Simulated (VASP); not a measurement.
## HfW2: the relaxed cell at several levels

Which functional gives the lattice of HfW2 as experiment finds it, and is a dearer one worth its cost? The levels: PBEsol, LDA, PBE, r2SCAN and PBEsol + D3(BJ). The start is a cell from a database of measured crystal structures.

Main program and level: VASP 6.6.1; PBEsol; plane waves and PAW (Hf_pv, W), in the first sound run; inputs show where later runs differ.

## (1) The structure

Before any relaxation, the start is as follows. Symmetry: Fd-3m, No. 227, cubic system. The conventional cell has a = 7.582 Å, b = 7.582 Å, c = 7.582 Å, α = 90.00°, β = 90.00°, γ = 90.00°. Hf has 12 W at 3.14 Å and 4 Hf at 3.28 Å nearest. W has 6 W at 2.68 Å and 6 Hf at 3.14 Å nearest. Farther neighbours are not listed.

As a file:

```
Hf W
1.0
     0.00000    3.79125    3.79125
     3.79125    0.00000    3.79125
     3.79125    3.79125    0.00000
Hf W
2 4
Direct
  0.00000 0.00000 0.00000
  0.25000 0.25000 0.25000
  0.62500 0.62500 0.62500
  0.12500 0.62500 0.62500
  0.62500 0.62500 0.12500
  0.62500 0.12500 0.62500
```

## (2) Relaxation with PBEsol

The start need not lie at this functional's minimum. ISIF = 3 frees volume, shape and positions, and EDIFFG sets the threshold on forces and stress at which the search stops. PBEsol restores the gradient expansion of exchange and is tuned for the cells of solids.

Input file INCAR:

```
SYSTEM = HfW2
PREC = Accurate
ENCUT = 520
EDIFF = 1E-06
NELM = 100
ISMEAR = -1
SIGMA = 0.05
LREAL = .FALSE.
ALGO = Normal
GGA = PS
NBANDS = 28
LASPH = .TRUE.
LORBIT = 11
LWAVE = .FALSE.
LCHARG = .FALSE.
KPAR = 2
IBRION = 2
NSW = 60
ISIF = 3
EDIFFG = -0.01
```

Input file POSCAR:

```
HfW2
1.0
    0.0000000000      3.7912500000      3.7912500000
    3.7912500000      0.0000000000      3.7912500000
    3.7912500000      3.7912500000      0.0000000000
Hf W
2 4
Direct
    0.0000000000      0.0000000000      0.0000000000
    0.2500000000      0.2500000000      0.2500000000
    0.6250000000      0.6250000000      0.6250000000
    0.1250000000      0.6250000000      0.6250000000
    0.6250000000      0.6250000000      0.1250000000
    0.6250000000      0.1250000000      0.6250000000
```

Input file KPOINTS:

```
Automatic mesh
0
Gamma
6 6 6
0 0 0
```

The projector-augmented-wave data sets are Hf_pv and W (PBE family, release 64).

The run is started by

```bash
> mpirun -np 2 vasp_std
```

The log of the run:

```text
[banner, memory and clock lines left out]
running    2 mpi-ranks, on    1 nodes
 distrk:  each k-point on    1 cores,    2 groups
 distr:  one band on    1 cores,    1 groups

 POSCAR found type information on POSCAR HfW
 POSCAR found :  2 types and       6 ions
|                                                                             |
|               ----> ADVICE to this user running VASP <----                  |
|                                                                             |
|     You enforced a specific xc type in the INCAR file but a different       |
|     [... a line on the potential file left out ...]
|     I HOPE YOU KNOW WHAT YOU ARE DOING!                                     |
|                                                                             |

 LDA part: xc-table for (Slater+PW92), standard interpolation
 POSCAR, INCAR and KPOINTS ok, starting setup
 FFT: planning ... GRIDC
 FFT: planning ... GRID_SOFT
 FFT: planning ... GRID
 WAVECAR not read
 entering main loop
       N       E                     dE             d eps       ncg     rms          rms(c)
DAV:   1     0.177413195444E+03    0.17741E+03   -0.21564E+04   896   0.144E+03
DAV:   2    -0.571007886785E+02   -0.23451E+03   -0.22584E+03   996   0.381E+02
DAV:   3    -0.802922255551E+02   -0.23191E+02   -0.21906E+02  1288   0.767E+01
DAV:   4    -0.811221373576E+02   -0.82991E+00   -0.81965E+00  1216   0.137E+01
DAV:   5    -0.811444083913E+02   -0.22271E-01   -0.22191E-01  1288   0.236E+00    0.857E+01
DAV:   6    -0.785018113970E+02    0.26426E+01   -0.21126E+00  1032   0.791E+00    0.497E+01
DAV:   7    -0.774798634463E+02    0.10219E+01   -0.34964E+00   968   0.999E+00    0.549E+00
DAV:   8    -0.774659829979E+02    0.13880E-01   -0.22542E-01  1224   0.227E+00    0.154E+00
DAV:   9    -0.774623658969E+02    0.36171E-02   -0.38682E-02  1240   0.816E-01    0.132E+00
DAV:  10    -0.774613994145E+02    0.96648E-03   -0.27323E-03  1184   0.310E-01    0.186E-01
DAV:  11    -0.774614198681E+02   -0.20454E-04   -0.28038E-04  1328   0.101E-01    0.217E-01
DAV:  12    -0.774614151189E+02    0.47493E-05   -0.40454E-05  1320   0.295E-02    0.131E-02
DAV:  13    -0.774614156842E+02   -0.56531E-06   -0.17014E-06   764   0.839E-03
   1 F= -.77461416E+02 E0= -.77447472E+02  d E =-.774614E+02
 curvature:   0.00 expect dE= 0.000E+00 dE for cont linesearch  0.000E+00
 trial: gam= 0.00000 g(F)=  0.382E-50 g(S)=  0.359E+00 ort = 0.000E+00 (trialstep = 0.100E+01)
 search vector abs. value=  0.359E+00
 bond charge predicted
       N       E                     dE             d eps       ncg     rms          rms(c)
DAV:   1    -0.780153336692E+02   -0.55392E+00   -0.31688E+01   896   0.364E+01    0.210E+01
DAV:   2    -0.773546267306E+02    0.66071E+00   -0.14104E+00   896   0.748E+00    0.594E+00
DAV:   3    -0.771352893644E+02    0.21934E+00   -0.42721E-01   956   0.377E+00    0.225E+00
DAV:   4    -0.771048533511E+02    0.30436E-01   -0.80887E-02  1128   0.178E+00    0.171E+00
DAV:   5    -0.771043228230E+02    0.53053E-03   -0.43679E-03  1152   0.354E-01    0.863E-01
DAV:   6    -0.771043649302E+02   -0.42107E-04   -0.13381E-03  1184   0.175E-01    0.603E-02
DAV:   7    -0.771043270927E+02    0.37837E-04   -0.54939E-04  1308   0.976E-02    0.572E-02
DAV:   8    -0.771043168473E+02    0.10245E-04   -0.10015E-04  1312   0.414E-02    0.240E-02
DAV:   9    -0.771043158130E+02    0.10343E-05   -0.67194E-06  1088   0.141E-02    0.472E-03
DAV:  10    -0.771043159656E+02   -0.15255E-06   -0.10579E-06   636   0.521E-03
   2 F= -.77104316E+02 E0= -.77090864E+02  d E =0.357100E+00
[...]
3 F= -.77509661E+02 E0= -.77495713E+02  d E =-.482452E-01
 curvature:  -0.12 expect dE=-0.330E-04 dE for cont linesearch -0.330E-04
 ZBRENT: interpolating
 opt :   0.2642  next Energy=   -77.509693 (dE=-0.483E-01)
 bond charge predicted
       N       E                     dE             d eps       ncg     rms          rms(c)
DAV:   1    -0.775097352719E+02   -0.74068E-04   -0.13386E-03   920   0.232E-01    0.135E-01
DAV:   2    -0.775097094669E+02    0.25805E-04   -0.63608E-05   976   0.482E-02    0.364E-02
DAV:   3    -0.775097013384E+02    0.81286E-05   -0.17443E-05  1016   0.228E-02    0.147E-02
DAV:   4    -0.775097003551E+02    0.98330E-06   -0.37178E-06   904   0.125E-02
   4 F= -.77509700E+02 E0= -.77495754E+02  d E =-.482847E-01
 curvature:  -0.12 expect dE=-0.610E-06 dE for cont linesearch -0.610E-06
 trial: gam=-0.00375 g(F)=  0.567E-51 g(S)=  0.510E-05 ort = 0.135E-02 (trialstep = 0.853E+00)
 search vector abs. value=  0.172E-09
 reached required accuracy - stopping structural energy minimisation
```

It took 84 s on 2 MPI ranks of Intel Xeon Platinum 8259CL at 2.50GHz (Skylake/Cascade Lake), shared host; peak memory 0.52 GiB.

Lines that name or quote the potential files are left out of all logs, and their timing lines are given in words.

Parts of OUTCAR (step 2):

```text
ion  position               nearest neighbor table
   1  0.000  0.000  0.000-   5 3.14   6 3.14   4 3.14   5 3.14   4 3.14   6 3.14   3 3.14   3 3.14
                             3 3.14   5 3.14   4 3.14   6 3.14   2 3.28   2 3.28   2 3.28   2 3.28
   2  0.250  0.250  0.250-   4 3.14   6 3.14   4 3.14   5 3.14   5 3.14   6 3.14   3 3.14   3 3.14
                             3 3.14   5 3.14   6 3.14   4 3.14   1 3.28   1 3.28   1 3.28   1 3.28
   3  0.625  0.625  0.625-   4 2.68   5 2.68   6 2.68   5 2.68   6 2.68   4 2.68   1 3.14   2 3.14
                             1 3.14   2 3.14   1 3.14   2 3.14
   4  0.125  0.625  0.625-   3 2.68   5 2.68   6 2.68   3 2.68   5 2.68   6 2.68   2 3.14   1 3.14
                             2 3.14   1 3.14   1 3.14   2 3.14
   5  0.625  0.625  0.125-   3 2.68   3 2.68   4 2.68   6 2.68   6 2.68   4 2.68   1 3.14   2 3.14
                             1 3.14   2 3.14   1 3.14   2 3.14
   6  0.625  0.125  0.625-   3 2.68   5 2.68   3 2.68   4 2.68   5 2.68   4 2.68   1 3.14   2 3.14
                             1 3.14   2 3.14   1 3.14   2 3.14

  LATTYP: Found a face centered cubic cell.
 ALAT       =     7.5825000000

 Subroutine GETGRP returns: Found 48 space group operations
 (whereof 24 operations were pure point group operations)

The static configuration has the point symmetry T_d .
 The point group associated with its full space group is O_h .

 Found     16 irreducible k-points:

   k-points           NKPTS =     16   k-points in BZ     NKDIM =     16   number of bands    NBANDS=     28

   dimension x,y,z NGX =    40 NGY =   40 NGZ =   40
   dimension x,y,z NGXF=    80 NGYF=   80 NGZF=   80

   ENCUT  =  520.0 eV  38.22 Ry    6.18 a.u.   9.97  9.97  9.97*2*pi/ulx,y,z

   NELECT =      44.0000    total number of electrons

 k-points in reciprocal lattice and weights: Automatic mesh
   0.00000000  0.00000000  0.00000000       0.005
   0.16666667  0.00000000  0.00000000       0.037
   0.33333333  0.00000000  0.00000000       0.037
   0.50000000  0.00000000  0.00000000       0.019
   0.16666667  0.16666667  0.00000000       0.028
   0.33333333  0.16666667  0.00000000       0.111
   0.50000000  0.16666667  0.00000000       0.111
  -0.33333333  0.16666667  0.00000000       0.111
  -0.16666667  0.16666667  0.00000000       0.056
[...]
-0.33333333  0.33333333  0.16666667       0.111
  -0.33333333  0.50000000  0.16666667       0.056

 average (electrostatic) potential at core
       1 -35.4249       2 -35.4249       3 -38.6187       4 -38.6187       5 -38.6187
       6 -38.6187

 E-fermi :   6.0535

 k-point     1 :       0.0000    0.0000    0.0000
  band No.  band energies     occupation
    ...
     14       2.9543      2.00000
     15       3.5060      2.00000
     16       3.5060      2.00000
     17       5.5263      1.99995
     18       5.5263      1.99995
     19       6.2269      0.06045
     20       6.2269      0.06045
     21       6.2269      0.06045
     22       7.3185      0.00000
     23       7.3185      0.00000
    ...

 k-point     2 :       0.1667    0.0000    0.0000
  band No.  band energies     occupation
    ...
     17       5.4771      1.99998
     18       5.4771      1.99998
     19       5.6316      1.99957
     20       5.9520      1.76768
     21       5.9520      1.76768
     22       7.2521      0.00000
     23       7.3637      0.00000
     24       7.3637      0.00000
     25       7.8539      0.00000
     26       7.8539      0.00000
    ...

 k-point     3 :       0.3333    0.0000    0.0000
  band No.  band energies     occupation
    ...
     18       5.1506      2.00000
     19       5.1506      2.00000
     20       5.4245      1.99999
     21       5.4245      1.99999
     22       6.1048      0.52784
     23       7.4886      0.00000
     24       7.4886      0.00000
     25       7.6420      0.00000
     26       7.6420      0.00000
     27       7.6958      0.00000
    ...

  Total       -0.0145338     -0.0145338     -0.0145338      0.0000000      0.0000000      0.0000000
  in kB       -0.2189964     -0.2189964     -0.2189964      0.0000000      0.0000000      0.0000000
  external PRESSURE =      -0.2189964 kB  Pullay stress =       0.0000000 kB

  energy-cutoff  :      520.00
  volume of cell :      106.33
      direct lattice vectors                 reciprocal lattice vectors
     0.000000000  3.760174179  3.760174179    -0.132972564  0.132972564  0.132972564
     3.760174179  0.000000000  3.760174179     0.132972564 -0.132972564  0.132972564
     3.760174179  3.760174179  0.000000000     0.132972564  0.132972564 -0.132972564

 POSITION                                       TOTAL-FORCE (eV/Angst)
 -----------------------------------------------------------------------------------
      7.52035      3.76017      3.76017        -0.000000     -0.000000     -0.000000
      1.88009      1.88009      1.88009         0.000000      0.000000      0.000000
      4.70022      4.70022      4.70022        -0.000000     -0.000000      0.000000
      4.70022      2.82013      2.82013        -0.000000     -0.000000      0.000000
      2.82013      2.82013      4.70022        -0.000000     -0.000000      0.000000
      2.82013      4.70022      2.82013        -0.000000     -0.000000      0.000000
 -----------------------------------------------------------------------------------
    total drift:                               -0.000000     -0.000000      0.000000

  FREE ENERGIE OF THE ION-ELECTRON SYSTEM (eV)
  ---------------------------------------------------
  free  energy   TOTEN  =       -77.5097003551 eV

  energy  without entropy=      -77.4818075269  energy(sigma->0) =      -77.49575394

 reached required accuracy - stopping structural energy minimisation

 total charge
# of ion       s       p       d       tot
------------------------------------------
    1        0.339   6.507   1.497   8.343
    2        0.339   6.507   1.497   8.343
    3        0.735   0.688   4.246   5.670
    4        0.735   0.688   4.246   5.670
    5        0.735   0.688   4.246   5.670
    6        0.735   0.688   4.246   5.670
--------------------------------------------------
tot          3.620  15.765  19.981  39.366

[... 3 further parts left out ...]
```

CONTCAR:

```
HfW2
   1.00000000000000
     0.0000000000000000    3.7601741787030871    3.7601741787030871
     3.7601741787030871    0.0000000000000000    3.7601741787030871
     3.7601741787030871    3.7601741787030871    0.0000000000000000
  Hf              W
     2     4
Direct
     0.0000000000000000    1.0000000000000000    1.0000000000000000
     0.2500000000000000    0.2500000000000000    0.2500000000000000
     0.6250000000000000    0.6250000000000000    0.6250000000000000
     0.1250000000000000    0.6250000000000000    0.6250000000000000
     0.6250000000000000    0.6250000000000000    0.1250000000000000
     0.6250000000000000    0.1250000000000000    0.6250000000000000
```

The k-mesh is coarse for a metal. Harder data sets than Hf_pv exist (the GW ones), and pressures, volumes and forces can shift noticeably with them. The PAW data sets were made with PBE, which is usual practice but a small mismatch for other functionals. The data set W keeps the semicore shell frozen, which is cheaper and a little less accurate. The run keeps the 48 symmetry operations of its start, so it cannot find a distortion of lower symmetry.

The steps of the relaxation:

| step | energy less that of the first step (eV) | largest force (eV/Å) | pressure (GPa) | volume (Å³) |
| --- | --- | --- | --- | --- |
| 1 | 0.0000 | 0.0000 | -5.67 | 108.99 |
| 2 | 0.3571 | 0.0000 | 19.17 | 99.15 |
| 3 | -0.0482 | 0.0000 | -0.16 | 106.39 |
| 4 | -0.0483 | 0.0000 | -0.02 | 106.33 |

| conventional cell, symmetrised | before | after | change |
| --- | --- | --- | --- |
| a (Å) | 7.582 | 7.520 | -0.8 % |
| b (Å) | 7.582 | 7.520 | -0.8 % |
| c (Å) | 7.582 | 7.520 | -0.8 % |
| volume (Å³/atom) | 18.16 | 17.72 | -2.4 % |

The relaxed structure:

```xyz
6
Lattice="0.0000 3.7602 3.7602 3.7602 0.0000 3.7602 3.7602 3.7602 0.0000" Properties=species:S:1:pos:R:3 pbc="T T T"
Hf    0.0000    0.0000    0.0000
Hf    1.8801    1.8801    1.8801
W     4.7002    4.7002    4.7002
W     4.7002    2.8201    2.8201
W     2.8201    2.8201    4.7002
W     2.8201    4.7002    2.8201
```

Numbers from this step:

```yaml
electrons: 44
bands: 28
irreducible_k_points: 16
symmetry_operations: 48
free_energy_toten: -77.5097 eV
energy_at_zero_smearing: -77.4958 eV
fermi_energy: 6.053 eV
pressure: -0.02190 GPa
metallic: yes
scf_cycles_over_all_ionic_steps: 37
```

It ends with forces that vanish by symmetry and a pressure of -0.02 GPa. The volume lies -2.4 % from that of the database's start, which holds the thermal and zero-point expansion of its experiment. The conventional cell has a = 7.520 Å.

(Continued in part 2 of 3.)

[Lines on the potential files, build, host, timing and source positions are cut from VASP's logs without a mark.]

[Logs are printed without paths, hosts, clocks, repeated set-up lines and the standing remarks that a program may print on its own settings, such as how far it seeks lower states.]

[Hosts, paths, dates, database ids (printed as entryN), source tags and the programs' standing remarks are cut or masked in the printed files.]

[A measured line is paired with the nearest computed mode of its activity, which favours agreement.]

[In band tables of VASP the shares of atoms and orbitals are scaled to a sum of 1 inside the atoms' spheres.]
